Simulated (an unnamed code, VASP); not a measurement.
# Cross-check of GaP between VASP and the unnamed code, part 2 of 2

One calculation is typed for both programs; each brings its own data sets. How far apart do they land? The cell is taken from a series of runs on this material, whose earlier steps may have relaxed, scaled, displaced or heated it; both programs get it as it stands.

VASP 6.6.1 and the unnamed code.

So far: The starting structure; VASP: zone-centre phonons, PBE.

**3. The unnamed code: zone-centre phonons, PBE**

Level of this step: the unnamed code beside VASP: Kohn-Sham DFT, plane waves, PBE (unnamed code).

The unnamed code runs on its PAW soft_1 files.

The same cell, functional and mesh now go to the unnamed code, which takes its cutoff from its data sets.

Input file input.yaml:

```yaml
crystal:
  lattice:
    - [0.0, 2.780792531, 2.730191597]
    - [2.780792531, 0.0, 2.730191597]
    - [2.780792531, 2.780792531, 0.0]
  atoms:
    - { symbol: P, position: [0.75, 0.75, 0.75] }
    - { symbol: Ga, position: [0.0, 0.0, 0.0] }
kpoints:
  mp_grid: { grid: [12, 12, 12] }
hamiltonian:
  xc: pbe
  pseudopotentials: { kind: paw, paw: { folder: soft_1 } }
scf:
  occupations: { method: fixed }
output:
  eigenvalues: true
phonons:
  method: dfpt
  dielectric: true
  rigid_motions: translations
```

Run with:

```bash
$ dft run input.yaml --threads 4 --pin off --max-ram 10240MiB --backend cpu --events-out ev --progress --plain --runs-dir out
```

Numbers of over 12 decimals in the logs are rounded to 6 here.

The log of the run:

```text
Engine: dft, aarch64-unknown-linux-gnu
Pseudopotentials: kind: paw
Pseudopotential: P, paw, valence charge 5, recommended cutoff 420 eV (normal), soft_1/P.paw
Pseudopotential: Ga, paw, valence charge 13, recommended cutoff 420 eV (normal), soft_1/Ga.paw
Functional definition: PBE
  parameter kappa = 0.804
  parameter beta = 0.066725
  exchange = pbe_x(kappa = kappa, mu = beta*pi^2/3)
  correlation = pbe_c(beta = beta)
Crystal: 2 atoms, lattice volume = 42.224 Å³
Basis set: ecut = 420 eV, 853 PW (Γ), exchange–correlation on 54×54×54 points (8 copies of the dense FFT grid, shifted against one another)
Bands: 13, of which v1, the nominal top of the filled ones, is band 9 counted from 1 (8 counted from 0)
Symmetry: 8 space group operations
k-points: 868 of 1728 (irreducible under 1 space group operation, time reversal used)
Non-local potential: P, projectors of the file, l = 0: 2, l = 1: 2, l = 2: 1
Non-local potential: Ga, projectors of the file, l = 0: 2, l = 1: 2, l = 2: 3, l = 3: 1
PAW form: soft (Blöchl's): semilocal exchange-correlation on the pseudo side does not see the compensation charge
PAW one-centre angular grid: P, 110 points (default); XC on 64 Gauss nodes
PAW one-centre angular grid: Ga, 590 points (default); XC on 64 Gauss nodes
Initial density: superposition of atomic densities (chi_scale 0.1, normalization cell, long waves kept (reshape's long-wave potential 0.00 eV rms))
Initial wavefunctions: pseudopotential atomic-orbital guess
Functional: x = pbe(κ = 0.804, μ = 0.219515), c = pbe(β = 0.066725)
SCF iter   1: F=—  HF=-4539.697900 eV  |F-HF|=—  |Δ(HF+E_count)|=         —  Δρ=4.48e-2  dr2=6.73e-1  ethr=3.10e-3  ⟨swp⟩=5.0  Hψ=60625  notcnv=0  defer=1650
preconditioner: auto → none  [insulator: Δε(μ)=1.563 eV  Ē_g=15.164 eV  n_scr=14 (ndim 8)  ℏωp=24.2 eV  f_vac=0.000  ε∞_Penn≈3.6]
SCF iter   2: F=—  HF=-4539.568889 eV  |F-HF|=—  |Δ(HF+E_count)|=   1.29e-1  Δρ=2.10e-2  dr2=1.01e-1  ethr=3.10e-3  ⟨swp⟩=2.1  Hψ=20798  notcnv=0  defer=1630
SCF iter   3: F=—  HF=-4539.565436 eV  |F-HF|=—  |Δ(HF+E_count)|=   3.45e-3  Δρ=5.64e-3  dr2=1.34e-2  ethr=5.63e-4  ⟨swp⟩=3.0  Hψ=20872  notcnv=0  defer=1696
SCF iter   4: F=—  HF=-4539.561912 eV  |F-HF|=—  |Δ(HF+E_count)|=   3.52e-3  Δρ=2.06e-3  dr2=7.30e-4  ethr=7.45e-5  ⟨swp⟩=2.2  Hψ=21025  notcnv=0  defer=1724
SCF iter   5: F=—  HF=-4539.561531 eV  |F-HF|=—  |Δ(HF+E_count)|=   3.81e-4  Δρ=4.32e-4  dr2=3.27e-5  ethr=4.05e-6  ⟨swp⟩=2.0  Hψ=20832  notcnv=0  defer=1736
SCF iter   6: F=—  HF=-4539.561550 eV  |F-HF|=—  |Δ(HF+E_count)|=   1.98e-5  Δρ=4.06e-5  dr2=3.12e-7  ethr=1.81e-7  ⟨swp⟩=2.8  Hψ=18739  notcnv=0  defer=426
SCF iter   7: F=—  HF=-4539.561551 eV  |F-HF|=—  |Δ(HF+E_count)|=   2.55e-7  Δρ=5.70e-6  dr2=1.04e-8  ethr=1.73e-9  ⟨swp⟩=2.0  Hψ=19091  notcnv=0  defer=7
SCF iter   8: F=-4539.561551 eV  HF=-4539.561551 eV  |F-HF|=5.18e-11  |Δ(HF+E_count)|=   2.43e-8  Δρ=2.81e-7  dr2=2.19e-11  ethr=1.00e-12  ⟨swp⟩=8.1  Hψ=90625  notcnv=0
SCF 1 converged in 8 iterations: F = -4539.561551 eV  dr2 = 2.19e-11
  greatest PAW one-centre occupation: 0.994 electrons in one spin orbital (limit 2), on the Ga atom at site 1 (counted from 0), in its partial waves of l = 2
NSCF: frozen V_eff on 3 k-points
DFPT response loops at Γ: preconditioner auto → none (the input reference at scf.mixing.eps_inf says where Resta's filter doesn't serve); β = 0.50; Broyden in place of MSR1
── the response to a field inside a basis, on 14×14×14 k-points: an SCF that follows is theirs, and a resumed run solves both again ──
Bands: 10, of which v1, the nominal top of the filled ones, is band 9 counted from 1 (8 counted from 0)
k-points: 735
Initial density: handed on by an earlier stage of this run
Initial wavefunctions: pseudopotential atomic-orbital guess (no wavefunctions were taken with the density)
Eigensolver: Dense (735 Hₖ)
SCF iter   1: F=—  HF=-4539.561077 eV  |F-HF|=—  |Δ(HF+E_count)|=         —  Δρ=1.99e-4  dr2=6.51e-6  ethr=1.00e-1
preconditioner: auto → none  [insulator: Δε(μ)=1.524 eV  Ē_g=13.010 eV  n_scr=14 (ndim 8)  ℏωp=24.2 eV  f_vac=0.011  ε∞_Penn≈4.5]
SCF iter   2: F=—  HF=-4539.561076 eV  |F-HF|=—  |Δ(HF+E_count)|=   8.87e-7  Δρ=1.54e-4  dr2=4.09e-6  ethr=3.62e-8
SCF iter   3: F=—  HF=-4539.561077 eV  |F-HF|=—  |Δ(HF+E_count)|=   1.14e-6  Δρ=3.72e-5  dr2=6.08e-7  ethr=2.27e-8
SCF iter   4: F=-4539.561077 eV  HF=-4539.561077 eV  |F-HF|=7.35e-9  |Δ(HF+E_count)|=   7.62e-7  Δρ=5.86e-6  dr2=1.16e-8  ethr=3.38e-9
SCF 1 converged in 4 iterations: F = -4539.561077 eV  dr2 = 1.16e-8
DFPT response loops at Γ: mixed as the last ones told, above
WARN: field response: ε∞ stands inside a basis, on 14×14×14 points; the force constants stand on the 12×12×12 k-mesh, whose period is 12.12 times the interband length at k = (0.0000, 0.0000, 0.0000), direct gap 1.418 eV, under 14: take them and everything formed from them as unconverged, and compare with a denser kpoints.mp_grid
SCF converged after 8 iterations
Free energy (F): -4539.561551 eV
Harris-Foulkes:  -4539.561551 eV  (|F-HF|=5.18e-11)
Internal energy: -4539.561551 eV  (E = F + TS)
E sigma→0 (E₀):  -4539.561551 eV
Fermi energy:    6.615747 eV
--- Per-component energies (eV) ---
  E_band       = -66.088079
  E_kinetic    = 179.521609
  E_local      = -1703.662222  (includes V_loc(G=0)·N_el)
  E_nonlocal   = -60.299818
  E_hartree    = 1025.165872
  E_xc         = -135.735525
  E_vxc        = -116.357021  (∫ρ·V_xc dr)
  E_paw        = -2550.180480  (= ΣΔE_a)
  E_vpaw       = -415.622248  (= ΣTr[D̂ρ^β])
  E_aug_tail   = -0.000205  (compensation charges beyond the density's cutoff)
  E_ewald      = -1294.370781
  E_smearing   = -0.000000  (= −TS)
  E_closure    = -0.000000  (closes the sum)
  Σ components = -4539.561551   (vs F -4539.561551, Δ=0.00e0)
--- Band table (eV; the first three rows and the last of 868) ---
  k-point 0: bands = [... 5 lower, -5.6303, 6.5187, 6.5187, 6.6157, 8.0333, 10.4215, 10.4623, 10.4623]
  k-point 1: bands = [... 5 lower, -5.5446, 5.6342, 6.4125, 6.4859, 8.5843, 10.5636, 10.6209, 10.6441]
  k-point 2: bands = [... 5 lower, -5.2935, 4.1944, 6.1596, 6.2487, 8.7751, 10.9587, 10.9720, 11.4410]
  k-point 867: bands = [... 5 lower, -3.6986, 0.1555, 5.4228, 5.5648, 8.0930, 11.2108, 11.3493, 14.7486]
--- Phonons (Γ-DFPT): 4 representative perturbations + reference, on 868 of 1728 k-points (Σ response iterations 12) ---
  k mesh reduced under 1 symmetry operation, with k and −k counted as one. Each operation leaves every solved perturbation unchanged. A smaller set is not considered because the run solves the response to a homogeneous field
  ASR residual: 2.267e-4 → 0.000e0 eV/Å²; symmetrization residual: 5.173e-6 eV/Å²
  ASR residual per site (eV/Å²): 4.25e-5 2.27e-4
  Γ frequencies (cm⁻¹): 0.00 0.00 0.00 339.48 339.69 339.69
  ε∞ (high-frequency dielectric tensor):
       10.797960    -0.000000    -0.000000
       -0.000000    10.797960    -0.000000
       -0.000000    -0.000000    10.635455
  ε⁰ (static dielectric tensor: ions relaxed, cell fixed):
       13.170080    -0.000000    -0.000000
       -0.000000    13.170080    -0.000000
       -0.000000    -0.000000    12.834386
  ε⁰ − ε∞ (ionic part):
        2.372121    -0.000000     0.000000
       -0.000000     2.372121    -0.000000
        0.000000    -0.000000     2.198931
  softest optical mode at Γ: 339.48 cm⁻¹; the repairs (sum rule, projections) moved no ω² at Γ by more than (1.08 cm⁻¹)²
  Born effective charges Z* (e; rows j = field, columns β = displacement):
    site 0:
        -2.24437    0.00000   -0.00000
         0.00000   -2.24437    0.00000
        -0.00000    0.00000   -2.15956
    site 1:
         2.24437   -0.00000    0.00000
        -0.00000    2.24437   -0.00000
         0.00000   -0.00000    2.15956
  Z* charge neutrality: 2.923e-4 e pre-enforcement
  solved inside a basis spanned on kpoints, on 14×14×14 k-points transformed towards the longest dipole: ε∞ is read to err by 3.0e-2, Z* by 1.4e-2 e (field_mesh: kpoints solves on kpoints); Z* is corrected for what the basis lacks
  optical modes at Γ without the LO–TO term, one row a degenerate level:
      ω (cm⁻¹)  modes    IR ((D/Å)²/amu)
        339.48      1             5.0169
        339.69      2            10.8374
  optical modes at Γ + LO–TO along q̂ = [1.0000, 0.0000, 0.0000]:
      ω (cm⁻¹)  modes    IR ((D/Å)²/amu)
        339.48      1             5.0169
        339.69      1             5.4187
        375.15      1             5.4187
  optical modes at Γ + LO–TO along q̂ = [0.0000, 1.0000, 0.0000]:
      ω (cm⁻¹)  modes    IR ((D/Å)²/amu)
        339.48      1             5.0169
        339.69      1             5.4187
        375.15      1             5.4187
  optical modes at Γ + LO–TO along q̂ = [0.0000, 0.0000, 1.0000]:
      ω (cm⁻¹)  modes    IR ((D/Å)²/amu)
        339.69      2            10.8374
        372.93      1             5.0169
```

It took 2.2 min on 4 threads of Arm Neoverse V1, shared host; peak memory 2 GiB.

The column dr2 measures how far the density is from self-consistency, as an energy; F and HF (Harris–Foulkes) agree once it is small.

**4. Comparison**

Known differences besides the potentials themselves: fixed occupations in the unnamed code, narrow Gaussian smearing in VASP; VASP's response is taken on the typed mesh, the unnamed code refines its own for the field response alone; the cutoff is 420 eV in the unnamed code and 500 eV in VASP. Total energies have different zeros and are not compared.

Compared:

```tsv
quantity	unnamed code	VASP	difference
ε∞ xx	10.80	10.95	-1.38 %
ε∞ yy	10.80	10.95	-1.38 %
ε∞ zz	10.64	10.81	-1.64 %
Born charge of P1 (mean of the diagonal) (e)	-2.22	-2.24	+0.03
Born charge of Ga2 (mean of the diagonal) (e)	2.22	2.24	-0.03
optical mode 1 (cm⁻¹)	339.5	338.5	+0.30 %
optical mode 2 to 3 (cm⁻¹)	339.7	338.5	+0.36 %
```

Modes are paired by rising frequency, not by their patterns, so a pair may set unlike modes beside each other; they are those without the splitting of longitudinal modes.

**5. What came out**

- r.m.s. difference of the optical zone-centre modes, each program's sorted by frequency (zone-centre phonons, PBE): 1.2 cm⁻¹
- difference in ε∞ zz (zone-centre phonons, PBE): -1.6 %

**Reading.** The r.m.s. difference of the optical zone-centre modes, each program's sorted by frequency is 1.2 cm⁻¹ (zone-centre phonons, PBE). Among the rows given in per cent, the largest difference of the zone-centre phonons, PBE pair is in ε∞ zz, -1.6 %. How closely two codes agree says nothing of how well the functional describes the real material.

[Lines on the potential files, build, host, timing and source positions are cut from VASP's logs without a mark.]

[Logs are printed without paths, hosts, clocks, repeated set-up lines and the standing remarks that a program may print on its own settings, such as how far it seeks lower states.]

[Hosts, paths, dates, database ids (printed as entryN), source tags and the programs' standing remarks are cut or masked in the printed files.]

[VASP runs that did not converge can be left out without a line of their own.]
